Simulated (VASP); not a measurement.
# BiBrO (P1) in VASP: single point with PBEsol

Aim: the single point of BiBrO with PBEsol.

Everything below comes from runs of VASP 6.6.1. Logs are shortened: lines on timing, memory, paths and dates and some standing lists are left out, and cuts for length are marked.

## 1. The cell of the first run

The typed cell holds 18 atoms: a = 5.544 Å, b = 8.110 Å, c = 8.765 Å, α = 90.00°, β = 108.43°, γ = 90.00°.

## 2. Single point, PBEsol

Contents of INCAR:

```
SYSTEM = BiBrO
ALGO     = Normal         ! electronic algorithm
EDIFF    = 1E-6           ! SCF threshold, eV
ENCUT    = 520            ! plane-wave cutoff, eV
GGA      = PS             ! functional
GGA_COMPAT= .False.      
ISIF     = 2              ! what is computed and relaxed
ISMEAR   = -1             ! smearing method
ISYM     = -1           
LASPH    = .True.         ! aspherical terms in the spheres
LCHARG   = .True.         ! write CHGCAR
LELF     = .True.         ! ELF
LREAL    = Auto         
LVHAR    = .True.       
LWAVE    = .False.        ! write WAVECAR
NBANDS   = 99             ! bands
NELM     = 120            ! most SCF steps
PREC     = Accurate       ! precision mode
SIGMA    = 0.02           ! smearing width, eV
```

Contents of KPOINTS:

```
explicit points
2
Reciprocal
  0.25000000   0.00000000   0.25000000 2
  0.25000000   0.00000000   0.75000000 2
```

Contents of POSCAR:

```
BiBrO
1.0
   -3.9200000000     -3.9200000000      0.0000000000
    0.0000000000      0.0000000000      8.1100000000
   -3.9200000000      7.8400000000      0.0000000000
Bi Br O
6 6 6
Direct
    0.5045068878      0.1498443896      0.4970872449
    0.1768148810      0.1566578298      0.8276073129
    0.8284835884      0.1611450062      0.1675357993
    0.3203696429      0.8515732429      0.1623091837
   -0.0048818027      0.8450796547      0.5049185374
    0.6813355442      0.8528786683      0.8442892007
    0.4941474490      0.6617495684      0.4812880102
    0.1834963435      0.6552696671      0.8357092687
    0.8276313776      0.6462278668      0.1408522959
    0.3366720238      0.3305326757      0.1610810374
   -0.0167220238      0.3466167694      0.5088906463
    0.6709754252      0.3410625154      0.8390771259
    0.6708118197      0.0007892725      0.3263927721
    0.3401037415     -0.0009303329      0.6623442177
    0.0003945578      0.0035197287      0.0012883503
    0.1728495748     -0.0036192355      0.3341797619
    0.8217017857     -0.0028673243      0.6610280612
    0.5062457483      0.0140267571     -0.0075911565
```

Potentials or basis: VASP PAW PBE potentials, release 64 (Bi_d, Br, O).

Started as:

```bash
> cat potpaw_PBE.64/Bi_d/POTCAR potpaw_PBE.64/Br/POTCAR potpaw_PBE.64/O/POTCAR > POTCAR
> mpirun -np 1 vasp_std > vasp.out
```

OUTCAR:

```text
SYSTEM = BiBrO
   EDIFF = 1E-6
   ENCUT = 520
   GGA = PS
   ISIF = 2
   ISMEAR = -1
   ISYM = -1
   LASPH = .True.
   LREAL = Auto
   NELM = 120
   PREC = Accurate

 ion  position               nearest neighbor table
   1  0.505  0.150  0.497-  17 2.26  14 2.29  16 2.30  13 2.33  11 3.07  10 3.16  12 3.24  11 3.33
                             5 3.66   4 3.69   6 3.76   5 3.77   3 3.85   2 3.88
   2  0.177  0.157  0.828-  18 2.26  14 2.32  15 2.40  17 2.42  11 3.07  12 3.09  10 3.11  12 3.21
                             5 3.69   6 3.70   4 3.73   6 3.73   1 3.88   3 3.89
   3  0.828  0.161  0.168-  13 2.27  18 2.29  15 2.35  16 2.41  10 3.04  12 3.10  10 3.15  11 3.21
                             6 3.67   4 3.72   4 3.76   5 3.80   1 3.85   2 3.89
   4  0.320  0.852  0.162-  15 2.25  16 2.26  13 2.35  18 2.45   7 3.07   8 3.15   9 3.15   9 3.32
                             1 3.69   3 3.72   2 3.73   6 3.75   3 3.76   6 3.91
   5  0.995  0.845  0.505-  17 2.27  14 2.34  13 2.34  16 2.38   7 3.10   8 3.15   7 3.20   1 3.66
                             2 3.69   1 3.77   3 3.80   6 3.89
   6  0.681  0.853  0.844-  15 2.23  18 2.27  17 2.31  14 2.37   9 2.98   8 3.17   8 3.23   3 3.67
                             2 3.70   2 3.73   4 3.75   1 3.76   5 3.89   4 3.91
   7  0.494  0.662  0.481-   4 3.07   5 3.10   5 3.20
   8  0.183  0.655  0.836-   4 3.15   5 3.15   6 3.17   6 3.23
   9  0.828  0.646  0.141-   6 2.98   4 3.15   4 3.32
  10  0.337  0.331  0.161-   3 3.04   2 3.11   3 3.15   1 3.16
  11  0.983  0.347  0.509-   1 3.07   2 3.07   3 3.21   1 3.33
  12  0.671  0.341  0.839-   2 3.09   3 3.10   2 3.21   1 3.24
  13  0.671  0.001  0.326-   3 2.27   1 2.33   5 2.34   4 2.35
  14  0.340  0.999  0.662-   1 2.29   2 2.32   5 2.34   6 2.37
  15  0.000  0.004  0.001-   6 2.23   4 2.25   3 2.35   2 2.40
  16  0.173  0.996  0.334-   4 2.26   1 2.30   5 2.38   3 2.41
  17  0.822  0.997  0.661-   1 2.26   5 2.27   6 2.31   2 2.42
  18  0.506  0.014  0.992-   2 2.26   6 2.27   3 2.29   4 2.45

IMPORTANT INFORMATION: All symmetrisations will be switched off!
NOSYMM: (Re-)initialisation of all symmetry stuff for point group C_1.

----------------------------------------------------------------------------------------

                                     Primitive cell

  volume of cell :     373.8645

  direct lattice vectors                    reciprocal lattice vectors
    -3.920000000 -3.920000000  0.000000000    -0.170068027 -0.085034014  0.000000000
     0.000000000  0.000000000  8.110000000     0.000000000  0.000000000  0.123304562
    -3.920000000  7.840000000  0.000000000    -0.085034014  0.085034014  0.000000000

  length of vectors
     5.543717165  8.110000000  8.765386472     0.190141835  0.123304562  0.120256255

  position of ions in fractional coordinates (direct lattice)
     0.504506888  0.149844390  0.497087245
     0.176814881  0.156657830  0.827607313
     0.828483588  0.161145006  0.167535799
     0.320369643  0.851573243  0.162309184
     0.995118197  0.845079655  0.504918537
     0.681335544  0.852878668  0.844289201
[... 10 lines left out ...]
     0.821701786  0.997132676  0.661028061
     0.506245748  0.014026757  0.992408844

  ion indices of the primitive-cell ions
   primitive index   ion index
                 1           1
                 2           2
                 3           3
                 4           4
                 5           5
                 6           6
[... 10 lines left out ...]
                17          17
                18          18

----------------------------------------------------------------------------------------

 KPOINTS: explicit points

Read explicit list of k-points.

 Found      2 k-points:

 Following reciprocal coordinates:
            Coordinates               Weight
  0.250000  0.000000  0.250000      0.500000
  0.250000  0.000000  0.750000      0.500000
   k-points           NKPTS =      2   k-points in BZ     NKDIM =      2   number of bands    NBANDS=     99
   number of dos      NEDOS =    301   number of ions     NIONS =     18
   total plane-waves  NPLWV = 176400
   dimension x,y,z NGX =    42 NGY =   60 NGZ =   70
   dimension x,y,z NGXF=    84 NGYF=  120 NGZF=  140
   ions per type =               6   6   6
   NGX,Y,Z   is equivalent  to a cutoff of  12.60, 12.30, 13.28 a.u.
   NGXF,Y,Z  is equivalent  to a cutoff of  25.19, 24.60, 26.55 a.u.
 SYSTEM =  BiBrO
   PREC   = accura    normal or accurate (medium, high low for compatibility)
   ISTART =      0    job   : 0-new  1-cont  2-samecut
   ICHARG =      2    charge: 1-file 2-atom 10-const
   ISPIN  =      1    spin polarized calculation?
   LNONCOLLINEAR =      F non collinear calculations
   LSORBIT =      F    spin-orbit coupling
   LASPH  =      T    aspherical Exc in radial PAW
   ENCUT  =  520.0 eV  38.22 Ry    6.18 a.u.  10.31 15.08 16.30*2*pi/ulx,y,z
   NELM   =    120;   NELMIN=  2; NELMDL= -5     # of ELM steps
   EDIFF  = 0.1E-05   stopping-criterion for ELM
   LREAL  =      T    real-space projection
   EDIFFG = 0.1E-04   stopping-criterion for IOM
   NSW    =      0    number of steps for IOM
   IBRION =     -1    ionic relax: 0-MD 1-quasi-New 2-CG
   NFREE  =      0    steps in history (QN), initial steepest desc. (CG)
   ISIF   =      2    stress and relaxation
   ISYM   =     -1    0-nonsym 1-usesym 2-fastsym
   POTIM  = 0.5000    time-step for ionic-motion
   TEBEG  =    0.0;   TEEND  =   0.0 temperature during run
   PSTRESS=    0.0 pullay stress
   NELECT =     168.0000    total number of electrons
   NUPDOWN=      -1.0000    fix difference up-down
   EMIN   =  10.00;   EMAX   =-10.00  energy-range for DOS
   EFERMI =   0.00;   METHOD = LEGACY
   ISMEAR =    -1;   SIGMA  =   0.02  broadening in eV -4-tet -1-fermi 0-gaus
   EFERMI_NEDOS =   21; number of points for ismear=-14 and -15
   IALGO  =     38    algorithm
   IMIX   =      4    mixing-type and parameters
     AMIX     =   0.40;   BMIX     =  1.00
     AMIX_MAG =   1.60;   BMIX_MAG =  1.00
  volume/ion in A,a.u.               =      20.77       140.16
  Fermi-wavevector in a.u.,A,eV,Ry     =   1.253930  2.369583 21.392979  1.572340
  Thomas-Fermi vector in A             =   2.387759
   LORBIT       =      0    0 simple, 1 ext, 2 COOP (PROOUT), +10 PAW based schemes
   GGA     = PS    functional components
   LHFCALC =     F    Hartree Fock is set to
   AEXX    =    0.0000 exact exchange contribution
   IVDW    =     0    specifies the selected vdW correction
   LEPSILON=     F    determine dielectric tensor
   LRPA    =     F    only Hartree local field effects (RPA)
 non-spin polarized calculation
  energy-cutoff  :      520.00
  volume of cell :      373.86
 maximum number of plane-waves:     10052
 NGX is ok and might be reduce to    42
   NGX = 21   NGY = 31   NGZ = 33

 number of electron     168.0000003 magnetization

 Free energy of the ion-electron system (eV)
  ---------------------------------------------------
  ext. energy  EPLUGINS =         0.00000000
  ---------------------------------------------------
  free energy    TOTEN  =       -89.28351769 eV

  energy without entropy =      -89.28351769  energy(sigma->0) =      -89.28351769

 E-fermi :   4.4676     XC(G=0): -10.2027

 val. band max:        3.9697521234   @ k =   0.2500   0.0000   0.2500
 cond. band min:       7.3541672858   @ k =   0.2500   0.0000   0.7500
 fundamental gap:      3.3844151624
 Fermi energy:         4.4676402622

 k-point     1 :       0.2500    0.0000    0.2500
  band No.  band energies     occupation
      1     -18.0764      2.00000
      2     -18.0689      2.00000
      3     -18.0394      2.00000
      4     -18.0146      2.00000
      5     -17.9523      2.00000
      6     -17.9158      2.00000
[... 88 lines left out ...]
     95       9.0139      0.00000
     96       9.2427      0.00000

 k-point     2 :       0.2500    0.0000    0.7500
  band No.  band energies     occupation
      1     -18.0791      2.00000
      2     -18.0546      2.00000
      3     -18.0356      2.00000
      4     -18.0157      2.00000
      5     -17.9875      2.00000
      6     -17.9126      2.00000
[... 88 lines left out ...]
     95       9.1164      0.00000
     96       9.2986      0.00000
 [bands above 96 left out]

------------------------ aborting loop because EDIFF is reached ----------------------------------------

  FORCE on cell =-STRESS in cart. coord.  units (eV):
  Direction    XX          YY          ZZ          XY          YZ          ZX
  --------------------------------------------------------------------------------------
  -------------------------------------------------------------------------------------
  Total        1.5676254      0.9350052      2.0504281     -1.1587213     -0.7067023      0.7725654
  in kB        6.7179789      4.0069171      8.7870051     -4.9656410     -3.0285366      3.3107898
  external PRESSURE =       6.5039671 kB  Pullay stress =       0.0000000 kB

 VOLUME and BASIS-vectors are now :
 -----------------------------------------------------------------------------
  energy-cutoff  :      520.00
  volume of cell :      373.86
      direct lattice vectors                 reciprocal lattice vectors
    -3.920000000 -3.920000000  0.000000000    -0.170068027 -0.085034014  0.000000000
     0.000000000  0.000000000  8.110000000     0.000000000  0.000000000  0.123304562
    -3.920000000  7.840000000  0.000000000    -0.085034014  0.085034014  0.000000000

 POSITION                                       TOTAL-FORCE (eV/Angst)
 -----------------------------------------------------------------------------------
     -3.92625      1.91950      1.21524         0.257491      0.186703      0.170419
     -3.93734      5.79533      1.27049         0.182094     -0.030128      0.222442
     -3.90440     -1.93418      1.30689        -0.308897     -0.095285      0.041744
     -1.89210      0.01666      6.90626        -0.478379      0.009205     -0.349749
     -5.88014      0.05770      6.85360        -0.090726     -0.515412     -0.122406
     -5.98045      3.94839      6.91685         0.697259     -0.155048     -0.533539
[... 10 lines left out ...]
     -5.81230      1.96139      8.08675        -0.596143     -0.392247      0.165454
     -5.87473      5.79600      0.11376        -0.158465      0.330064     -0.513503
 -----------------------------------------------------------------------------------
    total drift:                               -0.019664      0.007859     -0.018713

  FREE ENERGIE OF THE ION-ELECTRON SYSTEM (eV)
  ---------------------------------------------------
  free  energy   TOTEN  =       -89.2835176890 eV

  energy  without entropy=      -89.2835176890  energy(sigma->0) =      -89.28351769
```

Run time: 93 s. Hardware: 1 thread of Intel Xeon 6975P-C (Granite Rapids), shared host; peak memory 0.43 GiB.

Results:

* Free energy: -89.2835 eV
* Pressure: 0.7 GPa
* Largest force: 0.892 eV/Å
* Band gap on the k mesh: 3.38 eV

Forces in eV/Å, atoms in the order of the input:
```
Bi   0.257  0.187  0.170
Bi   0.182 -0.030  0.222
Bi  -0.309 -0.095  0.042
Bi  -0.478  0.009 -0.350
Bi  -0.091 -0.515 -0.122
Bi   0.697 -0.155 -0.534
Br  -0.098  0.190 -0.098
Br   0.254 -0.021  0.230
Br  -0.452  0.377  0.273
Br   0.002  0.044  0.229
Br  -0.055 -0.414 -0.050
Br   0.246 -0.203 -0.045
O   -0.111  0.250 -0.059
O    0.343  0.592  0.031
O    0.018 -0.221  0.237
O    0.349  0.067  0.173
O   -0.596 -0.392  0.165
O   -0.158  0.330 -0.514
```

Stress tensor (GPa, compression positive):
```
 0.67 -0.50  0.33
-0.50  0.40 -0.30
 0.33 -0.30  0.88
```

Caveat: the atoms stand as in a frame of molecular dynamics; the PAW data sets were made with another functional, which shifts forces and pressure a little; spin-orbit coupling is left out, which moves the levels of the heavy elements; a shifted mesh leaves out Γ, where band edges can lie.
